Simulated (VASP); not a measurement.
# ScCd15Te16 (a cell with a defect) in VASP: single point with PBE

Aim: the single point of ScCd15Te16 (a cell with a defect) with PBE.

Everything below comes from runs of VASP 6.6.1. Logs are shortened: lines on timing, memory, paths and dates and some standing lists are left out, and cuts for length are marked.

## Step 1: The cell of the first run

The cell holds a defect, 32 atoms: a = 11.356 Å, b = 11.356 Å, c = 11.356 Å, α = 109.47°, β = 109.47°, γ = 109.47°.

## Step 2: Single point, PBE, collinear spin

INCAR

```
SYSTEM = ScCd15Te16
PREC     = Accurate       ! precision mode
ENCUT    = 400            ! plane-wave cutoff, eV
EDIFF    = 1E-6           ! SCF threshold, eV
ISMEAR   = -1             ! smearing method
SIGMA    = 0.01           ! smearing width, eV
LREAL    = Auto         
LASPH    = .True.         ! aspherical terms in the spheres
NELM     = 200            ! most SCF steps
ALGO     = Normal         ! electronic algorithm
ISIF     = 2              ! what is computed and relaxed
LWAVE    = .False.        ! write WAVECAR
LCHARG   = .False.        ! write CHGCAR
ISPIN    = 2              ! spin polarisation
MAGMOM   = 0.02 0.02 0.02 0.02 0.02 0.02 0.02 0.05 0.02 0.02 0.04 0.02 0.02 0.02 0.05 0.56 0.02 0.02 0 0.02 0.02 0 0 0.01 0.01 0.02 0.01 0 0.02 0.02 0.02 0.02 ! initial moments
LORBIT   = 11             ! projections on sites
NUPDOWN  = 2.0            ! fixed moment
LMAXMIX  = 4              ! l up to which the mixer works
GGA      = PE             ! functional
NELECT   = 288.0        
NBANDS   = 170            ! bands
GGA_COMPAT= .False.
```

KPOINTS

```
Automatic mesh
0
Gamma
  1 1 1
  0.25 0.25 0.25
```

POSCAR

```
ScCd15Te16
1.0
   -6.5562488702      6.5562488702     -6.5562488702
    6.5562488702      6.5562488702      6.5562488702
    6.5562488702     -6.5562488702     -6.5562488702
Cd Sc Te
15 1 16
Direct
    0.0047591646      0.0032198621      0.0035429222
    0.0068220800      0.2563400037      0.7546489198
   -0.0012255576      0.4989160976      0.5047255838
   -0.0005785619      0.7563326839      0.2498268584
    0.2471721945      0.0003595319      0.7508689966
    0.2497742228      0.2483412247      0.5050906981
    0.2494805584      0.7550074182     -0.0016936422
    0.5028912456     -0.0040372182      0.5023489341
    0.5071710233      0.2488273609      0.2509292066
    0.5048659995      0.4995910171     -0.0016066798
    0.5030052084      0.7532624525      0.7455488110
    0.7502400268     -0.0016110763      0.2459049397
    0.7542172922      0.2565830940      0.0058747977
    0.7493410984      0.4958344928      0.7489677943
    0.7425396218      0.7525229815      0.5022779587
    0.2349667273      0.4839539270      0.2360156804
   -0.0014673132      0.0018920678      0.7512576290
   -0.0021118728      0.2469865054      0.5000587685
    0.0012240415      0.5070927832      0.2567124911
   -0.0024437811      0.7499359522     -0.0028847535
    0.2517434492     -0.0011468507      0.5017483931
    0.2568898027      0.2488589032      0.2562188309
    0.2569467392      0.5068902980      0.0024130157
    0.2510013373      0.7502413328      0.7483576287
    0.5012220515     -0.0023093894      0.2506764488
    0.5009156400      0.2482918142     -0.0014719275
    0.5009200699      0.5011979376      0.7484686222
    0.4771228478      0.7291839025      0.4790529456
    0.7525490213      0.0027486150     -0.0010896276
    0.7528637587      0.2489404202      0.7526698694
    0.7496736374      0.5019842540      0.5014345955
    0.7486658589      0.7498365945      0.2511944173
```

Potentials or basis: VASP PAW PBE potentials, release 64 (Cd, Sc_sv, Te).

Command:

```sh
$ cat potpaw_PBE.64/Cd/POTCAR potpaw_PBE.64/Sc_sv/POTCAR potpaw_PBE.64/Te/POTCAR > POTCAR
$ mpirun -np 1 vasp_std > vasp.out
```

OUTCAR:

```text
SYSTEM = ScCd15Te16
   PREC = Accurate
   ENCUT = 400
   EDIFF = 1E-6
   ISMEAR = -1
   LREAL = Auto
   LASPH = .True.
   NELM = 200
   ISIF = 2
   ISPIN = 2
   LORBIT = 11
   NUPDOWN = 2.0
   GGA = PE
   NELECT = 288.0

 ion  position               nearest neighbor table
   1  0.005  0.003  0.004-  20 2.83  17 2.84  22 2.84  29 2.85
   2  0.007  0.256  0.755-  18 2.82  23 2.83  17 2.85  30 2.85
   3  0.999  0.499  0.505-  31 2.83  24 2.83  18 2.84  19 2.86
   4  0.999  0.756  0.250-  21 2.83  32 2.83  20 2.84  19 2.86
   5  0.247  0.000  0.751-  17 2.83  26 2.84  21 2.84  24 2.85
   6  0.250  0.248  0.505-  21 2.83  27 2.83  18 2.84  22 2.86
[... 24 lines left out ...]
  31  0.750  0.502  0.501-   9 2.83   3 2.83  14 2.84  15 2.87
  32  0.749  0.750  0.251-  10 2.83   4 2.83  12 2.84  15 2.87

  LATTYP: Found a body centered cubic cell.
 ALAT       =    13.1124977404

  Lattice vectors:

 A1 = (  -6.5562488702,   6.5562488702,  -6.5562488702)
 A2 = (   6.5562488702,   6.5562488702,   6.5562488702)
 A3 = (   6.5562488702,  -6.5562488702,  -6.5562488702)

Analysis of symmetry for initial positions (statically):
=====================================================================
 Subroutine PRICEL returns:
 Original cell was already a primitive cell.

 Routine SETGRP: Setting up the symmetry group for a
 body centered cubic supercell.

 Subroutine GETGRP returns: Found  1 space group operations
 (whereof  1 operations were pure point group operations)
 out of a pool of 48 trial point group operations.

The static configuration has the point symmetry C_1 .

Analysis of symmetry for dynamics (positions and initial velocities):
=====================================================================
 Subroutine PRICEL returns:
 Original cell was already a primitive cell.

 Routine SETGRP: Setting up the symmetry group for a
 body centered cubic supercell.

 Subroutine GETGRP returns: Found  1 space group operations
 (whereof  1 operations were pure point group operations)
 out of a pool of 48 trial point group operations.

The dynamic configuration has the point symmetry C_1 .

Analysis of structural, dynamic, and magnetic symmetry:
=====================================================================
 Subroutine PRICEL returns:
 Original cell was already a primitive cell.

 Routine SETGRP: Setting up the symmetry group for a
 body centered cubic supercell.

 Subroutine GETGRP returns: Found  1 space group operations
 (whereof  1 operations were pure point group operations)
 out of a pool of 48 trial point group operations.

The overall configuration has the point symmetry C_1 .

[... 177 lines left out ...]
  ---------------------------------------------------
  free energy    TOTEN  =       -77.94690875 eV

  energy without entropy =      -77.94637774  energy(sigma->0) =      -77.94664325

 E-fermi :   2.0608     XC(G=0):  -8.4471

 val. band max:        3.8878030999   @ k =   0.2500   0.2500   0.2500
 cond. band min:       4.0064680014   @ k =   0.2500   0.2500   0.2500
 fundamental gap:      0.1186649015
 Fermi energy:         3.9481026989

 spin component 1

 k-point     1 :       0.2500    0.2500    0.2500
  band No.  band energies     occupation
      1     -46.7429      1.00000
      2     -25.4472      1.00000
      3     -25.4400      1.00000
      4     -25.4148      1.00000
      5      -8.6913      1.00000
      6      -8.6909      1.00000
[... 148 lines left out ...]
    155       5.0145      0.00000
    156       5.0181      0.00000
 Fermi energy:         2.0607610957

 spin component 2

 k-point     1 :       0.2500    0.2500    0.2500
  band No.  band energies     occupation
      1     -46.2634      1.00000
      2     -25.0333      1.00000
      3     -24.9988      1.00000
      4     -24.7966      1.00000
      5      -8.6746      1.00000
      6      -8.6745      1.00000
[... 148 lines left out ...]
    155       5.0468      0.00000
    156       5.0605      0.00000
 [bands above 156 left out]

------------------------ aborting loop because EDIFF is reached ----------------------------------------

  FORCE on cell =-STRESS in cart. coord.  units (eV):
  Direction    XX          YY          ZZ          XY          YZ          ZX
  --------------------------------------------------------------------------------------
  -------------------------------------------------------------------------------------
  Total       18.3890009     18.3458755     18.4291328      0.3202470     -0.6520133     -0.7259039
  in kB       26.1361993     26.0749053     26.1932385      0.4551656     -0.9267033     -1.0317237
  external PRESSURE =      26.1347810 kB  Pullay stress =       0.0000000 kB

 VOLUME and BASIS-vectors are now :
 -----------------------------------------------------------------------------
  energy-cutoff  :      400.00
  volume of cell :     1127.27
      direct lattice vectors                 reciprocal lattice vectors
    -6.556248870  6.556248870 -6.556248870     0.000000000  0.076263121 -0.076263121
     6.556248870  6.556248870  6.556248870     0.076263121  0.076263121  0.000000000
     6.556248870 -6.556248870 -6.556248870     0.076263121  0.000000000 -0.076263121

 POSITION                                       TOTAL-FORCE (eV/Angst)
 -----------------------------------------------------------------------------------
      0.01314      0.02908     -0.03332         0.014499      0.003890     -0.029962
      6.58357     -3.22231     -3.31176         0.003801      0.003606      0.000760
      0.03191      6.51013     -6.58630         0.002784     -0.007073     -0.010295
      0.04418      9.87323     -3.23168        -0.000138      0.004385      0.000316
      3.30472     -3.30000     -6.54105        -0.014217     -0.020667      0.002594
      3.30211     -0.04573     -3.32090         0.008505     -0.004347     -0.012022
[... 24 lines left out ...]
      1.66362      4.91865     -4.91144         0.013625      0.003771      0.006595
      1.65457      8.17766     -1.63922         0.014330     -0.009737      0.000863
 -----------------------------------------------------------------------------------
    total drift:                                0.003340      0.005323      0.000084

  FREE ENERGIE OF THE ION-ELECTRON SYSTEM (eV)
  ---------------------------------------------------
  free  energy   TOTEN  =       -77.9469087520 eV

  energy  without entropy=      -77.9463777413  energy(sigma->0) =      -77.94664325

 total charge

# of ion       s       p       d       tot
------------------------------------------
    1        0.469   0.305   9.529  10.303
    2        0.471   0.304   9.528  10.304
    3        0.477   0.299   9.529  10.305
    4        0.478   0.298   9.529  10.305
    5        0.477   0.301   9.528  10.306
    6        0.476   0.300   9.529  10.305
[... 24 lines left out ...]
   31        1.354   2.058   0.020   3.432
   32        1.355   2.058   0.020   3.432
--------------------------------------------------
tot         31.014  43.593 144.412 219.018

 magnetization (x)

# of ion       s       p       d       tot
------------------------------------------
    1        0.009   0.006  -0.000   0.015
    2        0.011   0.006  -0.001   0.017
    3        0.018   0.003  -0.000   0.021
    4        0.020   0.003  -0.000   0.023
    5        0.018   0.003  -0.000   0.021
    6        0.016   0.003  -0.000   0.019
[... 24 lines left out ...]
   31        0.007   0.006   0.001   0.014
   32        0.007   0.006   0.001   0.014
--------------------------------------------------
tot          0.421   0.100   0.583   1.104
```

stdout:

```text
POSCAR found type information on POSCAR CdScTe
 POSCAR found :  3 types and      32 ions
 scaLAPACK will be used
 LDA part: xc-table for (Slater+PW92), standard interpolation
 POSCAR, INCAR and KPOINTS ok, starting setup
 FFT: planning ... GRIDC
 FFT: planning ... GRID_SOFT
 FFT: planning ... GRID
 WAVECAR not read
 entering main loop
 the old and the new charge density differ
 old charge density:   287.00000 new  288.00000
    0.255E+01
```

Wall time 24 min (1 thread of Intel Xeon Platinum 8375C at 2.90GHz (Ice Lake), shared host); peak memory 1.4 GiB.

Results:

- Free energy: -77.9469 eV
- Largest force: 0.034 eV/Å
- Net moment: 2.00 μB per cell
- Site moments: Cd +0.01, +0.02, +0.04, +0.05 (each value once); Sc +0.56; Te +0.02, -0.00, +0.01, +0.00 (each value once) μB
- Valence electrons inside the program's atomic spheres: Cd 10.30, 10.31 (each value once); Sc 9.45; Te 3.43, 3.46, 3.45 (each value once)

Forces in eV/Å, atoms in the order of the input:
```
Cd   0.014  0.004 -0.030
Cd   0.004  0.004  0.001
Cd   0.003 -0.007 -0.010
Cd   0.000  0.004  0.000
Cd  -0.014 -0.021  0.003
Cd   0.009 -0.004 -0.012
Cd   0.006  0.004  0.003
Cd  -0.005 -0.009 -0.017
Cd  -0.006  0.000  0.005
Cd  -0.009  0.012 -0.005
Cd  -0.007  0.003  0.001
Cd   0.001 -0.006  0.009
Cd   0.001  0.000 -0.014
Cd  -0.004 -0.010 -0.006
Cd   0.003  0.008 -0.014
Sc   0.005  0.010 -0.016
Te  -0.006  0.003  0.012
Te  -0.001 -0.008  0.013
Te  -0.008  0.007  0.001
Te   0.002 -0.006  0.011
Te  -0.003  0.004 -0.001
Te  -0.003  0.007  0.027
Te   0.004 -0.008  0.003
Te   0.001  0.017  0.005
Te  -0.006  0.008 -0.009
Te   0.001 -0.012  0.002
Te   0.007  0.003  0.005
Te  -0.017 -0.013  0.018
Te   0.007  0.001  0.001
Te  -0.008  0.012  0.009
Te   0.014  0.004  0.007
Te   0.014 -0.010  0.001
```

Caveat: the k points lie up to 0.68 Å⁻¹ apart; the cell carries a net charge on a neutralising background, which shifts energy and pressure; the cell is charged against a uniform background, so pressure and absolute levels hang on convention; spin-orbit coupling is left out, which moves the levels of the heavy elements; the total moment is fixed, so each spin has its own Fermi level.
